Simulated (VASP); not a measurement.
## Ta3Sb: the relaxed cell at several levels

Aim: relax Ta3Sb at several levels and hold each cell against experiment. The levels: LDA, PBEsol, r2SCAN, r2SCAN + rVV10, AM05, vdW-DF-cx and PBEsol + D3(BJ). The start is a cell from a database of measured crystal structures.

Calculated with VASP 6.6.1; LDA; plane waves and PAW (Ta_pv, Sb), in the first sound run; inputs show where later runs differ.

**1. Set-up**

Before any relaxation, the start is as follows. The structure is cubic, space group Pm-3n (No. 223). The conventional cell has a = 5.265 Å, b = 5.265 Å, c = 5.265 Å, α = 90.00°, β = 90.00°, γ = 90.00°. Nearest to Ta lie 2 Ta at 2.63 Å and 4 Sb at 2.94 Å. Sb has 12 Ta at 2.94 Å nearest. Farther neighbours are not listed.

Structure file:

```cif
data_structure
_symmetry_space_group_name_H-M 'P 1'
_symmetry_Int_Tables_number 1
_cell_length_a 5.2650
_cell_length_b 5.2650
_cell_length_c 5.2650
_cell_angle_alpha 90.000
_cell_angle_beta 90.000
_cell_angle_gamma 90.000
_cell_volume 145.95
loop_
_atom_site_label
_atom_site_type_symbol
_atom_site_fract_x
_atom_site_fract_y
_atom_site_fract_z
_atom_site_occupancy
Ta1 Ta 0.25000 0.00000 0.50000 1
Ta2 Ta 0.50000 0.75000 0.00000 1
Ta3 Ta 0.75000 0.00000 0.50000 1
Ta4 Ta 0.50000 0.25000 0.00000 1
Ta5 Ta 0.00000 0.50000 0.75000 1
Ta6 Ta 0.00000 0.50000 0.25000 1
Sb7 Sb 0.00000 0.00000 0.00000 1
Sb8 Sb 0.50000 0.50000 0.50000 1
```

**2. Relaxation with LDA**

Properties are meant for the cell that this level of theory prefers, so cell and atoms are relaxed first (ISIF = 3) until forces and stress are small; EDIFFG sets the threshold. LDA, the lowest rung, knows the local density alone.

INCAR reads:

```
SYSTEM = Ta3Sb
PREC = Accurate
ENCUT = 520
EDIFF = 1E-06
NELM = 100
ISMEAR = -1
SIGMA = 0.05
LREAL = .FALSE.
ALGO = Normal
GGA = CA
NBANDS = 47
LASPH = .TRUE.
LORBIT = 11
LWAVE = .FALSE.
LCHARG = .FALSE.
KPAR = 8
IBRION = 2
NSW = 60
ISIF = 3
EDIFFG = -0.01
```

POSCAR reads:

```
Ta3Sb
1.0
    5.2650000000      0.0000000000      0.0000000000
    0.0000000000      5.2650000000      0.0000000000
    0.0000000000      0.0000000000      5.2650000000
Ta Sb
6 2
Direct
    0.2500000000      0.0000000000      0.5000000000
    0.5000000000      0.7500000000      0.0000000000
    0.7500000000      0.0000000000      0.5000000000
    0.5000000000      0.2500000000      0.0000000000
    0.0000000000      0.5000000000      0.7500000000
    0.0000000000      0.5000000000      0.2500000000
    0.0000000000      0.0000000000      0.0000000000
    0.5000000000      0.5000000000      0.5000000000
```

KPOINTS reads:

```
Automatic mesh
0
Gamma
4 4 4
0 0 0
```

PAW data sets: Ta_pv and Sb (PBE family, release 64).

Run with:

```sh
$ mpirun -np 8 vasp_std
```

The program printed:

```text
[banner, memory and clock lines left out]
running    8 mpi-ranks, on    1 nodes
 distrk:  each k-point on    1 cores,    8 groups
 distr:  one band on    1 cores,    1 groups

 POSCAR found type information on POSCAR TaSb
 POSCAR found :  2 types and       8 ions
|                                                                             |
|           W    W    AA    RRRRR   N    N  II  N    N   GGGG   !!!           |
|           W    W   A  A   R    R  NN   N  II  NN   N  G    G  !!!           |
|           W    W  A    A  R    R  N N  N  II  N N  N  G       !!!           |
|           W WW W  AAAAAA  RRRRR   N  N N  II  N  N N  G  GGG   !            |
|           WW  WW  A    A  R   R   N   NN  II  N   NN  G    G                |
|           W    W  A    A  R    R  N    N  II  N    N   GGGG   !!!           |
|                                                                             |
|     For optimal performance we recommend to set                             |
|       NCORE = 2 up to number-of-cores-per-socket                            |
|     NCORE specifies how many cores store one orbital (NPAR=cpu/NCORE).      |
|     This setting can greatly improve the performance of VASP for DFT.       |
|     The default, NCORE=1 might be grossly inefficient on modern             |
|     multi-core architectures or massively parallel machines. Do your        |
|     Unfortunately you need to use the default for GW and RPA                |
|     calculations (for HF NCORE is supported but not extensively tested      |
|     yet).                                                                   |
|                                                                             |

|                                                                             |
|               ----> ADVICE to this user running VASP <----                  |
|                                                                             |
|     You enforced a specific xc type in the INCAR file but a different       |
|     [... a line on the potential file left out ...]
|     I HOPE YOU KNOW WHAT YOU ARE DOING!                                     |
|                                                                             |

 LDA part: xc-table for (Slater(with rela. corr.)+CA(PZ))
 , standard interpolation
 POSCAR, INCAR and KPOINTS ok, starting setup
 FFT: planning ... GRIDC
 FFT: planning ... GRID_SOFT
 FFT: planning ... GRID
 WAVECAR not read
 entering main loop
       N       E                     dE             d eps       ncg     rms          rms(c)
DAV:   1     0.751507636378E+03    0.75151E+03   -0.39569E+04   948   0.160E+03
DAV:   2    -0.484844300994E+02   -0.79999E+03   -0.78127E+03  1026   0.467E+02
DAV:   3    -0.899914293003E+02   -0.41507E+02   -0.39702E+02  1209   0.907E+01
DAV:   4    -0.911321648343E+02   -0.11407E+01   -0.11298E+01  1160   0.143E+01
DAV:   5    -0.911643041172E+02   -0.32139E-01   -0.32092E-01  1241   0.237E+00    0.355E+01
DAV:   6    -0.886127094680E+02    0.25516E+01   -0.31920E+00  1104   0.977E+00    0.172E+01
DAV:   7    -0.878511428664E+02    0.76157E+00   -0.21287E+00  1064   0.756E+00    0.124E+00
DAV:   8    -0.878348219430E+02    0.16321E-01   -0.93451E-02  1193   0.141E+00    0.473E-01
DAV:   9    -0.878339007935E+02    0.92115E-03   -0.42332E-03  1147   0.271E-01    0.201E-01
DAV:  10    -0.878338234645E+02    0.77329E-04   -0.29480E-04  1193   0.902E-02    0.524E-02
DAV:  11    -0.878338172220E+02    0.62425E-05   -0.22687E-05  1154   0.218E-02    0.112E-02
DAV:  12    -0.878338169385E+02    0.28353E-06   -0.22965E-06   824   0.790E-03
   1 F= -.87833817E+02 E0= -.87825275E+02  d E =-.878338E+02
 curvature:   0.00 expect dE= 0.000E+00 dE for cont linesearch  0.000E+00
 trial: gam= 0.00000 g(F)=  0.144E-50 g(S)=  0.545E+00 ort = 0.000E+00 (trialstep = 0.100E+01)
 search vector abs. value=  0.545E+00
 bond charge predicted
       N       E                     dE             d eps       ncg     rms          rms(c)
DAV:   1    -0.912873077544E+02   -0.34535E+01   -0.12722E+02   955   0.793E+01    0.180E+01
DAV:   2    -0.882145797220E+02    0.30727E+01   -0.61109E+00   969   0.151E+01    0.696E+00
DAV:   3    -0.874389017846E+02    0.77568E+00   -0.26987E+00  1055   0.985E+00    0.237E+00
DAV:   4    -0.874402209390E+02   -0.13192E-02   -0.22316E-01  1040   0.197E+00    0.735E-01
DAV:   5    -0.874270957967E+02    0.13125E-01   -0.85768E-02  1086   0.177E+00    0.699E-01
DAV:   6    -0.874277820864E+02   -0.68629E-03   -0.71149E-03  1077   0.451E-01    0.117E-01
DAV:   7    -0.874275856228E+02    0.19646E-03   -0.15814E-03  1128   0.220E-01    0.599E-02
DAV:   8    -0.874275858969E+02   -0.27414E-06   -0.68804E-05  1123   0.413E-02    0.219E-02
DAV:   9    -0.874275841216E+02    0.17753E-05   -0.78396E-06   992   0.121E-02    0.595E-03
DAV:  10    -0.874275840779E+02    0.43646E-07   -0.31127E-07   659   0.336E-03
   2 F= -.87427584E+02 E0= -.87416458E+02  d E =0.406233E+00
[...]
3 F= -.87918235E+02 E0= -.87909214E+02  d E =-.844183E-01
 curvature:  -0.14 expect dE=-0.586E-04 dE for cont linesearch -0.586E-04
 ZBRENT: interpolating
 opt :   0.3043  next Energy=   -87.918292 (dE=-0.845E-01)
 bond charge predicted
       N       E                     dE             d eps       ncg     rms          rms(c)
DAV:   1    -0.879185095779E+02   -0.27426E-03   -0.72797E-03   983   0.614E-01    0.128E-01
DAV:   2    -0.879183344465E+02    0.17513E-03   -0.33572E-04   989   0.109E-01    0.491E-02
DAV:   3    -0.879182938412E+02    0.40605E-04   -0.15489E-04  1070   0.710E-02    0.160E-02
DAV:   4    -0.879182937533E+02    0.87954E-07   -0.12357E-05   880   0.138E-02    0.494E-03
DAV:   5    -0.879182931623E+02    0.59099E-06   -0.46427E-06   919   0.129E-02
   4 F= -.87918293E+02 E0= -.87909254E+02  d E =-.844762E-01
 curvature:  -0.13 expect dE=-0.145E-06 dE for cont linesearch -0.145E-06
 trial: gam=-0.00141 g(F)=  0.130E-50 g(S)=  0.108E-05 ort = 0.768E-03 (trialstep = 0.861E+00)
 search vector abs. value=  0.102E-09
 reached required accuracy - stopping structural energy minimisation
```

Run time: 59 s. Hardware: 8 MPI ranks of Intel Xeon Platinum 8488C (Sapphire Rapids), shared host; peak memory 2.1 GiB.

The logs omit lines about the potential files and the build; timing stands in the text.

From OUTCAR (step 2):

```text
ion  position               nearest neighbor table
   1  0.250  0.000  0.500-   3 2.63   3 2.63   8 2.94   7 2.94   8 2.94   7 2.94   4 3.22   2 3.22
                             4 3.22   5 3.22   5 3.22   6 3.22   6 3.22   2 3.22
   2  0.500  0.750  0.000-   4 2.63   4 2.63   8 2.94   8 2.94   7 2.94   7 2.94   1 3.22   1 3.22
                             3 3.22   5 3.22   6 3.22   5 3.22   6 3.22   3 3.22
   3  0.750  0.000  0.500-   1 2.63   1 2.63   8 2.94   7 2.94   8 2.94   7 2.94   4 3.22   2 3.22
                             4 3.22   5 3.22   5 3.22   6 3.22   6 3.22   2 3.22
   4  0.500  0.250  0.000-   2 2.63   2 2.63   8 2.94   8 2.94   7 2.94   7 2.94   3 3.22   1 3.22
                             3 3.22   5 3.22   6 3.22   5 3.22   6 3.22   1 3.22
   5  0.000  0.500  0.750-   6 2.63   6 2.63   8 2.94   7 2.94   7 2.94   8 2.94   3 3.22   4 3.22
                             1 3.22   3 3.22   1 3.22   2 3.22   4 3.22   2 3.22
   6  0.000  0.500  0.250-   5 2.63   5 2.63   8 2.94   7 2.94   7 2.94   8 2.94   3 3.22   4 3.22
                             1 3.22   3 3.22   1 3.22   2 3.22   4 3.22   2 3.22
   7  0.000  0.000  0.000-   1 2.94   2 2.94   3 2.94   4 2.94   5 2.94   6 2.94   1 2.94   3 2.94
                             5 2.94   6 2.94   2 2.94   4 2.94
   8  0.500  0.500  0.500-   1 2.94   2 2.94   3 2.94   4 2.94   5 2.94   6 2.94   2 2.94   4 2.94
                             1 2.94   3 2.94   5 2.94   6 2.94

  LATTYP: Found a simple cubic cell.
 ALAT       =     5.2650000000

 Subroutine GETGRP returns: Found 48 space group operations
 (whereof 24 operations were pure point group operations)

The static configuration has the point symmetry T_h .
 The point group associated with its full space group is O_h .

 Found     10 irreducible k-points:

   k-points           NKPTS =     10   k-points in BZ     NKDIM =     10   number of bands    NBANDS=     47

   dimension x,y,z NGX =    40 NGY =   40 NGZ =   40
   dimension x,y,z NGXF=    80 NGYF=   80 NGZF=   80

   ENCUT  =  520.0 eV  38.22 Ry    6.18 a.u.   9.79  9.79  9.79*2*pi/ulx,y,z

   NELECT =      76.0000    total number of electrons

 k-points in reciprocal lattice and weights: Automatic mesh
   0.00000000  0.00000000  0.00000000       0.016
   0.25000000  0.00000000  0.00000000       0.094
   0.50000000  0.00000000  0.00000000       0.047
   0.25000000  0.25000000  0.00000000       0.188
   0.50000000  0.25000000  0.00000000       0.188
   0.50000000  0.50000000  0.00000000       0.047
   0.25000000  0.25000000  0.25000000       0.125
   0.50000000  0.25000000  0.25000000       0.188
   0.50000000  0.50000000  0.25000000       0.094
   0.50000000  0.50000000  0.50000000       0.016

 average (electrostatic) potential at core
       1 -33.9120       2 -33.9120       3 -33.9120       4 -33.9120       5 -33.9120
       6 -33.9120       7 -84.4890       8 -84.4890

 E-fermi :   7.8569

 k-point     1 :       0.0000    0.0000    0.0000
  band No.  band energies     occupation
    ...
     34       6.8195      2.00000
     35       6.8195      2.00000
     36       6.8195      2.00000
     37       7.5721      1.99329
     38       7.5721      1.99329
     39       8.1404      0.00686
     40      10.6061      0.00000
     41      10.6061      0.00000
     42      10.6061      0.00000
     43      10.7750      0.00000
    ...

 k-point     2 :       0.2500    0.0000    0.0000
  band No.  band energies     occupation
    ...
     34       6.7143      2.00000
     35       6.7143      2.00000
     36       6.7780      2.00000
     37       7.5345      1.99683
     38       7.5581      1.99493
     39       9.1709      0.00000
     40       9.3252      0.00000
     41      10.2568      0.00000
     42      10.2568      0.00000
     43      10.7889      0.00000
    ...

 k-point     3 :       0.5000    0.0000    0.0000
  band No.  band energies     occupation
    ...
     34       6.2287      2.00000
     35       6.5606      2.00000
     36       6.5606      2.00000
     37       6.8482      2.00000
     38       6.8482      2.00000
     39       9.3693      0.00000
     40       9.3693      0.00000
     41      10.2339      0.00000
     42      10.2339      0.00000
     43      10.5380      0.00000
    ...

  Total       -0.0077321     -0.0077321     -0.0077321      0.0000000      0.0000000      0.0000000
  in kB       -0.0874983     -0.0874983     -0.0874983      0.0000000      0.0000000      0.0000000
  external PRESSURE =      -0.0874983 kB  Pullay stress =       0.0000000 kB

  energy-cutoff  :      520.00
  volume of cell :      141.58
      direct lattice vectors                 reciprocal lattice vectors
     5.211970111  0.000000000 -0.000000000     0.191866027  0.000000000  0.000000000
     0.000000000  5.211970111 -0.000000000    -0.000000000  0.191866027 -0.000000000
    -0.000000000  0.000000000  5.211970111     0.000000000  0.000000000  0.191866027

 POSITION                                       TOTAL-FORCE (eV/Angst)
 -----------------------------------------------------------------------------------
      1.30299      5.21197      2.60599         0.000000      0.000000      0.000000
      2.60599      3.90898      5.21197         0.000000     -0.000000     -0.000000
      3.90898      0.00000      2.60599        -0.000000     -0.000000     -0.000000
      2.60599      1.30299      5.21197        -0.000000      0.000000      0.000000
     -0.00000      2.60599      3.90898         0.000000     -0.000000     -0.000000
     -0.00000      2.60599      1.30299        -0.000000     -0.000000      0.000000
      0.00000      0.00000      0.00000        -0.000000     -0.000000     -0.000000
      2.60599      2.60599      2.60599        -0.000000     -0.000000     -0.000000
 -----------------------------------------------------------------------------------
    total drift:                               -0.000000      0.000000      0.000000

  FREE ENERGIE OF THE ION-ELECTRON SYSTEM (eV)
  ---------------------------------------------------
  free  energy   TOTEN  =       -87.9182931623 eV

  energy  without entropy=      -87.9002153422  energy(sigma->0) =      -87.90925425

 reached required accuracy - stopping structural energy minimisation

 total charge
# of ion       s       p       d       tot
------------------------------------------
    1        0.325   6.163   2.522   9.009
    2        0.325   6.163   2.522   9.009
    3        0.325   6.163   2.522   9.009
    4        0.325   6.163   2.522   9.009
    5        0.325   6.163   2.522   9.009
    6        0.325   6.163   2.522   9.009
    7        1.060   1.397   0.127   2.584
    8        1.060   1.397   0.127   2.584
--------------------------------------------------
tot          4.067  39.773  15.383  59.222

[... 3 further parts left out ...]
```

CONTCAR:

```
Ta3Sb
   1.00000000000000
     5.2119701108922074    0.0000000000000000   -0.0000000000000000
     0.0000000000000000    5.2119701108922074   -0.0000000000000000
    -0.0000000000000000    0.0000000000000000    5.2119701108922074
  Ta              Sb
     6     2
Direct
     0.2500000000000000    1.0000000000000000    0.5000000000000000
     0.5000000000000000    0.7500000000000000    1.0000000000000000
     0.7500000000000000    0.0000000000000000    0.5000000000000000
     0.5000000000000000    0.2500000000000000    1.0000000000000000
     0.0000000000000000    0.5000000000000000    0.7500000000000000
     0.0000000000000000    0.5000000000000000    0.2500000000000000
     0.0000000000000000    0.0000000000000000    0.0000000000000000
     0.5000000000000000    0.5000000000000000    0.5000000000000000
```

The k-mesh is coarse for a metal. The PAW data sets were made with PBE, though LDA sets exist; this is a small mismatch. The run keeps the 48 symmetry operations of its start, so it cannot find a distortion of lower symmetry.

The steps of the relaxation:

| step | energy less that of the first step (eV) | largest force (eV/Å) | pressure (GPa) | volume (Å³) |
| --- | --- | --- | --- | --- |
| 1 | 0.0000 | 0.0000 | -6.02 | 145.95 |
| 2 | 0.4062 | 0.0000 | 17.34 | 131.93 |
| 3 | -0.0844 | 0.0000 | -0.17 | 141.69 |
| 4 | -0.0845 | 0.0000 | -0.01 | 141.58 |

| conventional cell, symmetrised | before | after | change |
| --- | --- | --- | --- |
| a (Å) | 5.265 | 5.212 | -1.0 % |
| b (Å) | 5.265 | 5.212 | -1.0 % |
| c (Å) | 5.265 | 5.212 | -1.0 % |
| volume (Å³/atom) | 18.24 | 17.70 | -3.0 % |

The relaxed structure:

```cif
data_structure
_symmetry_space_group_name_H-M 'P 1'
_symmetry_Int_Tables_number 1
_cell_length_a 5.2120
_cell_length_b 5.2120
_cell_length_c 5.2120
_cell_angle_alpha 90.000
_cell_angle_beta 90.000
_cell_angle_gamma 90.000
_cell_volume 141.58
loop_
_atom_site_label
_atom_site_type_symbol
_atom_site_fract_x
_atom_site_fract_y
_atom_site_fract_z
_atom_site_occupancy
Ta1 Ta 0.25000 0.00000 0.50000 1
Ta2 Ta 0.50000 0.75000 0.00000 1
Ta3 Ta 0.75000 0.00000 0.50000 1
Ta4 Ta 0.50000 0.25000 0.00000 1
Ta5 Ta 0.00000 0.50000 0.75000 1
Ta6 Ta 0.00000 0.50000 0.25000 1
Sb7 Sb 0.00000 0.00000 0.00000 1
Sb8 Sb 0.50000 0.50000 0.50000 1
```

This step gave:

| Quantity | Value |
| --- | --- |
| electrons | 76 |
| bands | 47 |
| irreducible k points | 10 |
| symmetry operations | 48 |
| free energy (TOTEN) | -87.9183 eV |
| energy at zero smearing | -87.9093 eV |
| Fermi energy | 7.857 eV |
| pressure | -0.008750 GPa |
| metallic | yes |
| SCF cycles over all ionic steps | 37 |

It ends with forces that vanish by symmetry and a pressure of -0.01 GPa. The volume lies -3.0 % from that of the database's start, which holds the thermal and zero-point expansion of its experiment. The conventional cell has a = 5.212 Å.

(Part 1 of 3 ends here.)

[Lines on the potential files, build, host, timing and source positions are cut from VASP's logs without a mark.]

[Logs are printed without paths, hosts, clocks, repeated set-up lines and the standing remarks that a program may print on its own settings, such as how far it seeks lower states.]

[Hosts, paths, dates, database ids (printed as entryN), source tags and the programs' standing remarks are cut or masked in the printed files.]

[A measured line is paired with the nearest computed mode of its activity, which favours agreement.]

[In band tables of VASP the shares of atoms and orbitals are scaled to a sum of 1 inside the atoms' spheres.]
